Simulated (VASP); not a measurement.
# BaAl2Si2 in VASP: single point with PBEsol

Aim: the single point of BaAl2Si2 with PBEsol.

Everything below comes from runs of VASP 6.6.1. Logs are shortened: lines on timing, memory, paths and dates and some standing lists are left out, and cuts for length are marked.

### 1 The cell of the first run

The cell holds a slab with vacuum, 10 atoms: a = 4.244 Å, b = 4.244 Å, c = 25.292 Å, α = 90.00°, β = 90.00°, γ = 90.00°.

### 2 Single point, PBEsol

INCAR reads:

```
PREC     = Accurate       # precision mode
ENCUT    = 520            # plane-wave cutoff, eV
EDIFF    = 1E-6           # SCF threshold, eV
ISMEAR   = 0              # smearing method
SIGMA    = 0.1            # smearing width, eV
LREAL    = False          # projectors in reciprocal space
LASPH    = True           # aspherical terms in the spheres
NELM     = 100            # most SCF steps
ALGO     = Fast           # electronic algorithm
ISIF     = 2              # what is computed and relaxed
LWAVE    = False          # write WAVECAR
LCHARG   = False          # write CHGCAR
LDIPOL   = True         
IDIPOL   = 3            
DIPOL    = 0.5 0.5 0.507
GGA      = PS             # functional
NBANDS   = 35             # bands
```

KPOINTS reads:

```
Automatic mesh
0
Gamma
  8 8 1
```

POSCAR reads:

```
BaAl2Si2
1.0
    4.2435128462      0.0000000000      0.0000000000
    0.0000000000      4.2435128462      0.0000000000
    0.0000000000      0.0000000000     25.2920185858
Ba Si Al
2 4 4
Direct
    0.5000000000      0.5000000000      0.2965362363
    0.0000000000      0.0000000000      0.5304482291
    0.0000000000      0.0000000000      0.3574326945
    0.5000000000      0.5000000000      0.4695517709
    0.5000000000      0.5000000000      0.5913446873
    0.0000000000      0.0000000000      0.7034637637
    0.5000000000      0.0000000000      0.4134922327
    0.0000000000      0.5000000000      0.4134922327
    0.0000000000      0.5000000000      0.6474042255
    0.5000000000      0.0000000000      0.6474042255
```

Potentials or basis: VASP PAW PBE potentials, release 64 (Ba_sv, Si, Al).

Run with:

```bash
$ cat potpaw_PBE.64/Ba_sv/POTCAR potpaw_PBE.64/Si/POTCAR potpaw_PBE.64/Al/POTCAR > POTCAR
$ mpirun -np 1 vasp_std > vasp.out
```

OUTCAR:

```text
PREC = Accurate
   ENCUT = 520
   EDIFF = 1E-6
   ISMEAR = 0
   LREAL = False
   LASPH = True
   NELM = 100
   ISIF = 2
   GGA = PS

 ion  position               nearest neighbor table
   1  0.500  0.500  0.297-   3 3.37   3 3.37   3 3.37   3 3.37   7 3.64   8 3.64   8 3.64   7 3.64

   2  0.000  0.000  0.530-   5 3.37   5 3.37   5 3.37   5 3.37   4 3.37   4 3.37   4 3.37   4 3.37
                            10 3.64  10 3.64   9 3.64   9 3.64   7 3.64   7 3.64   8 3.64   8 3.64
   3  0.000  0.000  0.357-   7 2.55   8 2.55   8 2.55   7 2.55   1 3.37   1 3.37   1 3.37   1 3.37

   4  0.500  0.500  0.470-   7 2.55   8 2.55   7 2.55   8 2.55   5 3.08   2 3.37   2 3.37   2 3.37
                             2 3.37
   5  0.500  0.500  0.591-   9 2.55  10 2.55  10 2.55   9 2.55   4 3.08   2 3.37   2 3.37   2 3.37
                             2 3.37
   6  0.000  0.000  0.703-   9 2.55  10 2.55   9 2.55  10 2.55
   7  0.500  0.000  0.413-   4 2.55   4 2.55   3 2.55   3 2.55   8 3.00   8 3.00   8 3.00   8 3.00
                             2 3.64   1 3.64   2 3.64   1 3.64
   8  0.000  0.500  0.413-   4 2.55   4 2.55   3 2.55   3 2.55   7 3.00   7 3.00   7 3.00   7 3.00
                             1 3.64   2 3.64   2 3.64   1 3.64
   9  0.000  0.500  0.647-   5 2.55   5 2.55   6 2.55   6 2.55  10 3.00  10 3.00  10 3.00  10 3.00
                             2 3.64   2 3.64
  10  0.500  0.000  0.647-   5 2.55   5 2.55   6 2.55   6 2.55   9 3.00   9 3.00   9 3.00   9 3.00
                             2 3.64   2 3.64

  LATTYP: Found a simple tetragonal cell.
 ALAT       =     4.2435128462
 C/A-ratio  =     5.9601607212

  Lattice vectors:

 A1 = (   4.2435128462,   0.0000000000,   0.0000000000)
 A2 = (   0.0000000000,   4.2435128462,   0.0000000000)
 A3 = (   0.0000000000,   0.0000000000,  25.2920185858)

Analysis of symmetry for initial positions (statically):
=====================================================================
 Subroutine PRICEL returns:
 Original cell was already a primitive cell.

 Routine SETGRP: Setting up the symmetry group for a
 simple tetragonal supercell.

 Subroutine GETGRP returns: Found  8 space group operations
 (whereof  8 operations were pure point group operations)
 out of a pool of 16 trial point group operations.

The static configuration has the point symmetry C_4v.

Analysis of symmetry for dynamics (positions and initial velocities):
=====================================================================
 Subroutine PRICEL returns:
 Original cell was already a primitive cell.

 Routine SETGRP: Setting up the symmetry group for a
 simple tetragonal supercell.

 Subroutine GETGRP returns: Found  8 space group operations
 (whereof  8 operations were pure point group operations)
 out of a pool of 16 trial point group operations.

The dynamic configuration has the point symmetry C_4v.

 Subroutine INISYM returns: Found  8 space group operations
 (whereof  8 operations are pure point group operations),
 and found     1 'primitive' translations

----------------------------------------------------------------------------------------

                                     Primitive cell

  volume of cell :     455.4435

  direct lattice vectors                    reciprocal lattice vectors
     4.243512846  0.000000000  0.000000000     0.235653817  0.000000000  0.000000000
     0.000000000  4.243512846  0.000000000     0.000000000  0.235653817  0.000000000
     0.000000000  0.000000000 25.292018586     0.000000000  0.000000000  0.039538165

  length of vectors
     4.243512846  4.243512846 25.292018586     0.235653817  0.235653817  0.039538165

  position of ions in fractional coordinates (direct lattice)
     0.500000000  0.500000000  0.296536236
     0.000000000  0.000000000  0.530448229
     0.000000000  0.000000000  0.357432694
     0.500000000  0.500000000  0.469551771
     0.500000000  0.500000000  0.591344687
     0.000000000  0.000000000  0.703463764
     0.500000000  0.000000000  0.413492233
     0.000000000  0.500000000  0.413492233
     0.000000000  0.500000000  0.647404225
     0.500000000  0.000000000  0.647404225

  ion indices of the primitive-cell ions
   primitive index   ion index
                 1           1
                 2           2
                 3           3
                 4           4
[... 29 lines left out ...]
 ===========================================

 Found     15 irreducible k-points:

 Following reciprocal coordinates:
            Coordinates               Weight
  0.000000  0.000000  0.000000      1.000000
  0.125000  0.000000  0.000000      4.000000
  0.250000  0.000000  0.000000      4.000000
  0.375000  0.000000  0.000000      4.000000
  0.500000  0.000000  0.000000      2.000000
  0.125000  0.125000  0.000000      4.000000
  0.250000  0.125000  0.000000      8.000000
  0.375000  0.125000  0.000000      8.000000
  0.500000  0.125000  0.000000      4.000000
  0.250000  0.250000  0.000000      4.000000
  0.375000  0.250000  0.000000      8.000000
  0.500000  0.250000  0.000000      4.000000
  0.375000  0.375000  0.000000      4.000000
  0.500000  0.375000  0.000000      4.000000
  0.500000  0.500000  0.000000      1.000000
   k-points           NKPTS =     15   k-points in BZ     NKDIM =     15   number of bands    NBANDS=     35
   number of dos      NEDOS =    301   number of ions     NIONS =     10
   total plane-waves  NPLWV = 196608
   dimension x,y,z NGX =    32 NGY =   32 NGZ =  192
   dimension x,y,z NGXF=    64 NGYF=   64 NGZF=  384
   ions per type =               2   4   4
   NGX,Y,Z   is equivalent  to a cutoff of  12.54, 12.54, 12.62 a.u.
   NGXF,Y,Z  is equivalent  to a cutoff of  25.07, 25.07, 25.24 a.u.
 SYSTEM =  unknown system
   PREC   = accura    normal or accurate (medium, high low for compatibility)
   ISTART =      0    job   : 0-new  1-cont  2-samecut
   ICHARG =      2    charge: 1-file 2-atom 10-const
   ISPIN  =      1    spin polarized calculation?
   LNONCOLLINEAR =      F non collinear calculations
   LSORBIT =      F    spin-orbit coupling
   LASPH  =      T    aspherical Exc in radial PAW
   ENCUT  =  520.0 eV  38.22 Ry    6.18 a.u.   7.89  7.89 47.03*2*pi/ulx,y,z
   NELM   =    100;   NELMIN=  2; NELMDL= -5     # of ELM steps
   EDIFF  = 0.1E-05   stopping-criterion for ELM
   LREAL  =      F    real-space projection
   EDIFFG = 0.1E-04   stopping-criterion for IOM
   NSW    =      0    number of steps for IOM
   IBRION =     -1    ionic relax: 0-MD 1-quasi-New 2-CG
   NFREE  =      0    steps in history (QN), initial steepest desc. (CG)
   ISIF   =      2    stress and relaxation
   ISYM   =      2    0-nonsym 1-usesym 2-fastsym
   POTIM  = 0.5000    time-step for ionic-motion
   TEBEG  =    0.0;   TEEND  =   0.0 temperature during run
   PSTRESS=    0.0 pullay stress
   NELECT =      48.0000    total number of electrons
   NUPDOWN=      -1.0000    fix difference up-down
   EMIN   =  10.00;   EMAX   =-10.00  energy-range for DOS
   EFERMI =   0.00;   METHOD = LEGACY
   ISMEAR =     0;   SIGMA  =   0.10  broadening in eV -4-tet -1-fermi 0-gaus
   EFERMI_NEDOS =   21; number of points for ismear=-14 and -15
   IALGO  =     68    algorithm
   IMIX   =      4    mixing-type and parameters
     AMIX     =   0.40;   BMIX     =  1.00
     AMIX_MAG =   1.60;   BMIX_MAG =  1.00
  volume/ion in A,a.u.               =      45.54       307.35
  Fermi-wavevector in a.u.,A,eV,Ry     =   0.773292  1.461311  8.136027  0.597981
  Thomas-Fermi vector in A             =   1.875106
   LORBIT       =      0    0 simple, 1 ext, 2 COOP (PROOUT), +10 PAW based schemes
   GGA     = PS    functional components
   LHFCALC =     F    Hartree Fock is set to
   AEXX    =    0.0000 exact exchange contribution
   IVDW    =     0    specifies the selected vdW correction
   LEPSILON=     F    determine dielectric tensor
   LRPA    =     F    only Hartree local field effects (RPA)
 non-spin polarized calculation
 RMM-DIIS sequential band-by-band and
 Gauss-broadening in eV      SIGMA  =   0.10
  energy-cutoff  :      520.00
  volume of cell :      455.44
 maximum number of plane-waves:     12308
 NGX is ok and might be reduce to    32
   NGX = 15   NGY = 15   NGZ = 95

 dipolmoment           0.000000      0.000000     -0.216590 electrons x Angstroem

 number of electron      47.9999999 magnetization

 dipolmoment           0.000000      0.000000      0.263994 electrons x Angstroem

 Free energy of the ion-electron system (eV)
  ---------------------------------------------------
  ext. energy  EPLUGINS =         0.00000000
  ---------------------------------------------------
  free energy    TOTEN  =       -44.62431579 eV

  energy without entropy =      -44.58598346  energy(sigma->0) =      -44.60514963

 E-fermi :   0.9007     XC(G=0):  -5.4744

 val. band max:        0.8923105698   @ k =   0.2500   0.0000   0.0000
 cond. band min:       0.9325445873   @ k =   0.1250   0.1250   0.0000
 fundamental gap:      0.0402340176
 Fermi energy:         0.9007410568

 k-point     1 :       0.0000    0.0000    0.0000
  band No.  band energies     occupation
      1     -27.8993      2.00000
      2     -26.7893      2.00000
      3     -13.2999      2.00000
      4     -12.9218      2.00000
      5     -12.9218      2.00000
      6     -12.4326      2.00000
[... 559 lines left out ...]
     34       4.0159      0.00000
     35       4.7019      0.00000

------------------------ aborting loop because EDIFF is reached ----------------------------------------

 vacuum level on the upper side and lower side of the slab       (xc-potential included)         1.032        -1.692

  FORCE on cell =-STRESS in cart. coord.  units (eV):
  Direction    XX          YY          ZZ          XY          YZ          ZX
  --------------------------------------------------------------------------------------
  -------------------------------------------------------------------------------------
  Total       -1.0367809     -1.0367809     -1.3445491      0.0000000      0.0000000      0.0000000
  in kB       -3.6472289     -3.6472289     -4.7299084      0.0000000      0.0000000      0.0000000
  external PRESSURE =      -4.0081220 kB  Pullay stress =       0.0000000 kB

 VOLUME and BASIS-vectors are now :
 -----------------------------------------------------------------------------
  energy-cutoff  :      520.00
  volume of cell :      455.44
      direct lattice vectors                 reciprocal lattice vectors
     4.243512846  0.000000000  0.000000000     0.235653817  0.000000000  0.000000000
     0.000000000  4.243512846  0.000000000     0.000000000  0.235653817  0.000000000
     0.000000000  0.000000000 25.292018586     0.000000000  0.000000000  0.039538165

 POSITION                                       TOTAL-FORCE (eV/Angst)
 -----------------------------------------------------------------------------------
      2.12176      2.12176      7.50000         0.000000     -0.000000      0.698261
      0.00000      0.00000     13.41611         0.000000      0.000000      0.351803
      0.00000      0.00000      9.04019         0.000000      0.000000     -0.470343
      2.12176      2.12176     11.87591         0.000000      0.000000      0.124106
      2.12176      2.12176     14.95630         0.000000      0.000000     -0.865611
      0.00000      0.00000     17.79202         0.000000      0.000000     -0.257309
      2.12176      0.00000     10.45805         0.000000      0.000000     -0.179917
      0.00000      2.12176     10.45805         0.000000      0.000000     -0.179917
      0.00000      2.12176     16.37416         0.000000      0.000000      0.389463
      2.12176      0.00000     16.37416         0.000000      0.000000      0.389463
 -----------------------------------------------------------------------------------
    total drift:                               -0.000000      0.000000      0.001624

  FREE ENERGIE OF THE ION-ELECTRON SYSTEM (eV)
  ---------------------------------------------------
  free  energy   TOTEN  =       -44.6243157879 eV

  energy  without entropy=      -44.5859834648  energy(sigma->0) =      -44.60514963

 vacuum level on the upper side and lower side of the slab         5.767         2.979
```

Wall time 15 min (1 thread of Intel Xeon Platinum 8375C at 2.90GHz (Ice Lake), shared host); peak memory 0.57 GiB.

What came out:

- Free energy: -44.6243 eV
- Largest force: 0.866 eV/Å
- Band gap on the k mesh: zero (bands 24 and 25 overlap by 0.38 eV)

Forces on the atoms (eV/Å):
```
Ba   0.000  0.000  0.698
Ba   0.000  0.000  0.352
Si   0.000  0.000 -0.470
Si   0.000  0.000  0.124
Si   0.000  0.000 -0.866
Si   0.000  0.000 -0.257
Al   0.000  0.000 -0.180
Al   0.000  0.000 -0.180
Al   0.000  0.000  0.389
Al   0.000  0.000  0.389
```

Caveat: the PAW data sets were made with another functional, which shifts forces and pressure a little; spin-orbit coupling is left out, which moves the levels of the heavy elements.
